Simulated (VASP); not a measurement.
# Nb5As4Pd4 (I4/m) in VASP: single point with r2SCAN

Aim: the single point of Nb5As4Pd4 with r2SCAN.

All numbers are computed with VASP 6.6.1; they aren't measurements. Logs are shortened: lines on timing, memory, paths and dates and some standing lists are left out, and cuts for length are marked.

**1. The cell of the first run**

It takes space group I4/m (No. 87, tetragonal). Conventional cell: a = 10.546 Å, b = 10.546 Å, c = 3.783 Å, α = 90.00°, β = 90.00°, γ = 90.00°. Within 3.8 Å of Nb (site symmetry m) lie 5 As at 2.65 to 2.97 Å and 4 Pd at 2.96 to 3.09 Å and 8 Nb at 3.01 to 3.78 Å. Nb (site symmetry 4/m) has 4 As at 2.67 Å and 8 Nb at 3.01 Å within 3.5 Å. As (site symmetry m) has 3 Pd at 2.45 to 2.52 Å and 6 Nb at 2.65 to 2.97 Å within 3.2 Å. Pd (site symmetry m) has 3 As at 2.45 to 2.52 Å and 5 Pd at 2.89 to 3.10 Å and 4 Nb at 2.96 to 3.09 Å within 3.2 Å.

**2. Single point, r2SCAN**

Input file POSCAR:

```
Nb5As4Pd4
1.0
   -5.2729929900      5.2729929900      1.8916306800
    5.2729929900     -5.2729929900      1.8916306800
    5.2729929900      5.2729929900     -1.8916306800
Nb As Pd
5 4 4
Direct
    0.3822019666      0.3117190553      0.6939210219
    0.3117190553      0.6177980334      0.9295170887
    0.6177980334      0.6882809447      0.3060789781
    0.6882809447      0.3822019666      0.0704829113
    0.0000000000      0.0000000000      0.0000000000
    0.2442713697      0.0662735757      0.3105449454
    0.0662735757      0.7557286303      0.8220022059
    0.7557286303      0.9337264243      0.6894550546
    0.9337264243      0.2442713697      0.1779977941
    0.1111328630      0.4039812500      0.5151141130
    0.4039812500      0.8888671370      0.2928483870
    0.8888671370      0.5960187500      0.4848858870
    0.5960187500      0.1111328630      0.7071516130
```

Input file INCAR.step1:

```
PREC = Accurate ; ENCUT = 550
ISMEAR = -1 ; SIGMA = 0.1
LREAL = False ; LASPH = True
NELM = 120 ; NBANDS = 74
GGA = PE ; ALGO = Normal
EDIFF = 1E-5 ; LWAVE = True
LCHARG = False ; GGA_COMPAT = False
KPAR = 4
```

Input file INCAR.step2:

```
PREC = Accurate ; ENCUT = 550
EDIFF = 1E-6 ; ISMEAR = -1
SIGMA = 0.1 ; LREAL = False
LASPH = True ; NELM = 120
ALGO = Normal ; ISIF = 2
LWAVE = False ; LCHARG = False
METAGGA = R2SCAN ; LMIXTAU = True
NBANDS = 74 ; ISTART = 1
GGA_COMPAT = False ; KPAR = 4
```

Input file KPOINTS:

```
Automatic mesh
0
Gamma
  6 6 6
```

Potentials or basis: VASP PAW PBE potentials, release 64 (Nb_sv, As, Pd).

Run with:

```sh
$ cat potpaw_PBE.64/Nb_sv/POTCAR potpaw_PBE.64/As/POTCAR potpaw_PBE.64/Pd/POTCAR > POTCAR
$ cp INCAR.step1 INCAR
$ mpirun -np 4 vasp_std > vasp.out
$ cp INCAR.step2 INCAR
$ mpirun -np 4 vasp_std > vasp.out
```

OUTCAR:

```text
PREC = Accurate
   ENCUT = 550
   EDIFF = 1E-6
   ISMEAR = -1
   LREAL = False
   LASPH = True
   NELM = 120
   ISIF = 2
   METAGGA = R2SCAN
   ISTART = 1

 ion  position               nearest neighbor table
   1  0.382  0.312  0.694-   8 2.65   8 2.65   7 2.77   7 2.77  12 2.96  12 2.96   6 2.97   5 3.01
                             5 3.01  10 3.02  13 3.09
   2  0.312  0.618  0.930-   9 2.65   9 2.65   8 2.77   8 2.77  13 2.96  13 2.96   7 2.97   5 3.01
                             5 3.01  11 3.02  10 3.09
   3  0.618  0.688  0.306-   6 2.65   6 2.65   9 2.77   9 2.77  10 2.96  10 2.96   8 2.97   5 3.01
                             5 3.01  12 3.02  11 3.09
   4  0.688  0.382  0.070-   7 2.65   7 2.65   6 2.77   6 2.77  11 2.96  11 2.96   9 2.97   5 3.01
                             5 3.01  13 3.02  12 3.09
   5  0.000  0.000  0.000-   6 2.67   8 2.67   7 2.67   9 2.67   2 3.01   4 3.01   3 3.01   1 3.01
                             3 3.01   4 3.01   2 3.01   1 3.01
   6  0.244  0.066  0.311-  12 2.45  12 2.45  11 2.52   3 2.65   3 2.65   5 2.67   4 2.77   4 2.77
                             1 2.97
   7  0.066  0.756  0.822-  13 2.45  13 2.45  12 2.52   4 2.65   4 2.65   5 2.67   1 2.77   1 2.77
                             2 2.97
   8  0.756  0.934  0.689-  10 2.45  10 2.45  13 2.52   1 2.65   1 2.65   5 2.67   2 2.77   2 2.77
                             3 2.97
   9  0.934  0.244  0.178-  11 2.45  11 2.45  10 2.52   2 2.65   2 2.65   5 2.67   3 2.77   3 2.77
                             4 2.97
  10  0.111  0.404  0.515-   8 2.45   8 2.45   9 2.52  13 2.89  13 2.89  11 2.89  11 2.89   3 2.96
                             3 2.96   1 3.02   2 3.09  12 3.10
  11  0.404  0.889  0.293-   9 2.45   9 2.45   6 2.52  10 2.89  12 2.89  12 2.89  10 2.89   4 2.96
                             4 2.96   2 3.02   3 3.09  13 3.10
  12  0.889  0.596  0.485-   6 2.45   6 2.45   7 2.52  11 2.89  11 2.89  13 2.89  13 2.89   1 2.96
                             1 2.96   3 3.02   4 3.09  10 3.10
  13  0.596  0.111  0.707-   7 2.45   7 2.45   8 2.52  10 2.89  10 2.89  12 2.89  12 2.89   2 2.96
                             2 2.96   4 3.02   1 3.09  11 3.10

  LATTYP: Found a body centered tetragonal cell.
 ALAT       =    10.5459859800
 C/A-ratio  =     0.3587394642

  Lattice vectors:

 A1 = (  -5.2729929900,   5.2729929900,   1.8916306800)
 A2 = (   5.2729929900,  -5.2729929900,   1.8916306800)
 A3 = (   5.2729929900,   5.2729929900,  -1.8916306800)

Analysis of symmetry for initial positions (statically):
=====================================================================
 Subroutine PRICEL returns:
 Original cell was already a primitive cell.

 Routine SETGRP: Setting up the symmetry group for a
 body centered tetragonal supercell.

 Subroutine GETGRP returns: Found  8 space group operations
 (whereof  8 operations were pure point group operations)
 out of a pool of 16 trial point group operations.

The static configuration has the point symmetry C_4h.

Analysis of symmetry for dynamics (positions and initial velocities):
=====================================================================
 Subroutine PRICEL returns:
 Original cell was already a primitive cell.

 Routine SETGRP: Setting up the symmetry group for a
 body centered tetragonal supercell.

 Subroutine GETGRP returns: Found  8 space group operations
 (whereof  8 operations were pure point group operations)
 out of a pool of 16 trial point group operations.

The dynamic configuration has the point symmetry C_4h.

 Subroutine INISYM returns: Found  8 space group operations
 (whereof  8 operations are pure point group operations),
 and found     1 'primitive' translations

----------------------------------------------------------------------------------------

                                     Primitive cell

  volume of cell :     210.3830

  direct lattice vectors                    reciprocal lattice vectors
    -5.272992990  5.272992990  1.891630680     0.000000000  0.094822808  0.264322209
     5.272992990 -5.272992990  1.891630680     0.094822808  0.000000000  0.264322209
     5.272992990  5.272992990 -1.891630680     0.094822808  0.094822808  0.000000000

  length of vectors
     7.693320270  7.693320270  7.693320270     0.280815945  0.280815945  0.134099701

  position of ions in fractional coordinates (direct lattice)
     0.382201967  0.311719055  0.693921022
     0.311719055  0.617798033  0.929517089
[... 41 lines left out ...]
     0.015803801  0.015803801  0.000000000     0.000000000  0.000000000  0.166666667

  Length of vectors
     0.046802658  0.046802658  0.022349950

  Shift w.r.t. Gamma in fractional coordinates (k-lattice)
     0.000000000  0.000000000  0.000000000

 Subroutine IBZKPT returns following result:
 ===========================================

 Found     36 irreducible k-points:

 Following reciprocal coordinates:
            Coordinates               Weight
  0.000000  0.000000  0.000000      1.000000
  0.166667  0.000000 -0.000000      8.000000
  0.333333  0.000000 -0.000000      8.000000
  0.500000  0.000000 -0.000000      4.000000
  0.166667  0.166667 -0.000000      8.000000
  0.333333  0.166667 -0.000000      8.000000
[... 16 lines left out ...]
 -0.333333  0.333333 -0.166667      4.000000
 -0.166667  0.333333  0.166667      8.000000
 [... further k-points ...]
   k-points           NKPTS =     36   k-points in BZ     NKDIM =     36   number of bands    NBANDS=     74
   number of dos      NEDOS =    301   number of ions     NIONS =     13
   total plane-waves  NPLWV = 216000
   dimension x,y,z NGX =    60 NGY =   60 NGZ =   60
   dimension x,y,z NGXF=   120 NGYF=  120 NGZF=  120
   ions per type =               5   4   4
   NGX,Y,Z   is equivalent  to a cutoff of  12.97, 12.97, 12.97 a.u.
   NGXF,Y,Z  is equivalent  to a cutoff of  25.93, 25.93, 25.93 a.u.
 SYSTEM =  unknown system
   PREC   = accura    normal or accurate (medium, high low for compatibility)
   ISTART =      1    job   : 0-new  1-cont  2-samecut
   ICHARG =      0    charge: 1-file 2-atom 10-const
   ISPIN  =      1    spin polarized calculation?
   LNONCOLLINEAR =      F non collinear calculations
   LSORBIT =      F    spin-orbit coupling
   LASPH  =      T    aspherical Exc in radial PAW
   ENCUT  =  550.0 eV  40.42 Ry    6.36 a.u.  14.71 14.71 14.71*2*pi/ulx,y,z
   NELM   =    120;   NELMIN=  2; NELMDL=  0     # of ELM steps
   EDIFF  = 0.1E-05   stopping-criterion for ELM
   LREAL  =      F    real-space projection
   EDIFFG = 0.1E-04   stopping-criterion for IOM
   NSW    =      0    number of steps for IOM
   IBRION =     -1    ionic relax: 0-MD 1-quasi-New 2-CG
   NFREE  =      0    steps in history (QN), initial steepest desc. (CG)
   ISIF   =      2    stress and relaxation
   ISYM   =      2    0-nonsym 1-usesym 2-fastsym
   POTIM  = 0.5000    time-step for ionic-motion
   TEBEG  =    0.0;   TEEND  =   0.0 temperature during run
   PSTRESS=    0.0 pullay stress
   NELECT =     125.0000    total number of electrons
   NUPDOWN=      -1.0000    fix difference up-down
   EMIN   =  10.00;   EMAX   =-10.00  energy-range for DOS
   EFERMI =   0.00;   METHOD = LEGACY
   ISMEAR =    -1;   SIGMA  =   0.10  broadening in eV -4-tet -1-fermi 0-gaus
   EFERMI_NEDOS =   21; number of points for ismear=-14 and -15
   IALGO  =     38    algorithm
   IMIX   =      4    mixing-type and parameters
     AMIX     =   0.40;   BMIX     =  1.00
     AMIX_MAG =   1.60;   BMIX_MAG =  1.00
  volume/ion in A,a.u.               =      16.18       109.21
  Fermi-wavevector in a.u.,A,eV,Ry     =   1.376284  2.600799 25.771563  1.894156
  Thomas-Fermi vector in A             =   2.501542
   LORBIT       =      0    0 simple, 1 ext, 2 COOP (PROOUT), +10 PAW based schemes
   METAGGA = R2SCAN    functional components
   LHFCALC =     F    Hartree Fock is set to
   AEXX    =    0.0000 exact exchange contribution
   IVDW    =     0    specifies the selected vdW correction
   LEPSILON=     F    determine dielectric tensor
   LRPA    =     F    only Hartree local field effects (RPA)
 non-spin polarized calculation
  energy-cutoff  :      550.00
  volume of cell :      210.38
 maximum number of plane-waves:      6184
   NGX = 29   NGY = 29   NGZ = 29

 number of electron     125.0000002 magnetization

 Free energy of the ion-electron system (eV)
  ---------------------------------------------------
  ext. energy  EPLUGINS =         0.00000000
  ---------------------------------------------------
  free energy    TOTEN  =      -282.33094849 eV

  energy without entropy =     -282.14142546  energy(sigma->0) =     -282.23618698

 E-fermi :  10.8141     XC(G=0): -13.3591

 val. band max:       10.8091741073   @ k =  -0.1667   0.3333   0.1667
 cond. band min:      10.8173528756   @ k =  -0.1667   0.3333  -0.0000
 fundamental gap:      0.0081787684
 Fermi energy:        10.8141477693

 k-point     1 :       0.0000    0.0000    0.0000
  band No.  band energies     occupation
      1     -46.5926      2.00000
      2     -46.5692      2.00000
      3     -46.5692      2.00000
      4     -46.5651      2.00000
      5     -46.0057      2.00000
      6     -22.1070      2.00000
[... 1837 lines left out ...]
     73      13.1102      0.00000
     74      13.3058      0.00000

 [... further k-points ...]

------------------------ aborting loop because EDIFF is reached ----------------------------------------

  FORCE on cell =-STRESS in cart. coord.  units (eV):
  Direction    XX          YY          ZZ          XY          YZ          ZX
  --------------------------------------------------------------------------------------
  -------------------------------------------------------------------------------------
  Total        0.1060963      0.1060963      0.1899290      0.0000002      0.0000000      0.0000000
  in kB        0.8079787      0.8079787      1.4464090      0.0000015      0.0000000      0.0000000
  external PRESSURE =       1.0207888 kB  Pullay stress =       0.0000000 kB

 VOLUME and BASIS-vectors are now :
 -----------------------------------------------------------------------------
  energy-cutoff  :      550.00
  volume of cell :      210.38
      direct lattice vectors                 reciprocal lattice vectors
    -5.272992990  5.272992990  1.891630680     0.000000000  0.094822808  0.264322209
     5.272992990 -5.272992990  1.891630680     0.094822808  0.000000000  0.264322209
     5.272992990  5.272992990 -1.891630680     0.094822808  0.094822808  0.000000000

 POSITION                                       TOTAL-FORCE (eV/Angst)
 -----------------------------------------------------------------------------------
      3.28738      4.03070      0.00000         0.004826      0.000209      0.000000
      6.51529      3.28738     -0.00000        -0.000209      0.004826     -0.000000
      1.98561      1.24230      1.89163        -0.004826     -0.000209     -0.000000
     -1.24230      1.98561      1.89163         0.000209     -0.004826     -0.000000
      0.00000      0.00000      0.00000        -0.000000      0.000000     -0.000000
      0.69892      2.57608      0.00000        -0.001896     -0.017062     -0.000000
      7.96990      0.69892      0.00000         0.017062     -0.001896     -0.000000
      4.57407      2.69691      1.89163         0.001896      0.017062      0.000000
     -2.69691      4.57407      1.89163        -0.017062      0.001896     -0.000000
      4.26038      1.17201      0.00000        -0.005153      0.008394     -0.000000
      4.10099     -1.01261      1.89163        -0.008394     -0.005153      0.000000
      1.01261      4.10099      1.89163         0.005153     -0.008394     -0.000000
      1.17201      6.28561      0.00000         0.008394      0.005153      0.000000
 -----------------------------------------------------------------------------------
    total drift:                                0.000000      0.000000     -0.000000

  FREE ENERGIE OF THE ION-ELECTRON SYSTEM (eV)
  ---------------------------------------------------
  free  energy   TOTEN  =      -282.3309484879 eV

  energy  without entropy=     -282.1414254638  energy(sigma->0) =     -282.23618698
```

Run time: 23 min. Hardware: 4 MPI ranks of Intel Xeon Platinum 8259CL at 2.50GHz (Skylake/Cascade Lake), shared host; peak memory 0.87 GiB.

What came out:

- Free energy: -282.3309 eV
- Pressure: 0.1 GPa
- Largest force: 0.017 eV/Å
- Band gap on the k mesh: zero (an odd number of electrons rules out a gap without spin polarisation)

Forces on the atoms (eV/Å):
```
Nb   0.005  0.000  0.000
Nb   0.000  0.005  0.000
Nb  -0.005  0.000  0.000
Nb   0.000 -0.005  0.000
Nb   0.000  0.000  0.000
As  -0.002 -0.017  0.000
As   0.017 -0.002  0.000
As   0.002  0.017  0.000
As  -0.017  0.002  0.000
Pd  -0.005  0.008  0.000
Pd  -0.008 -0.005  0.000
Pd   0.005 -0.008  0.000
Pd   0.008  0.005  0.000
```

Caveat: the PAW data sets were made with another functional, which shifts forces and pressure a little.
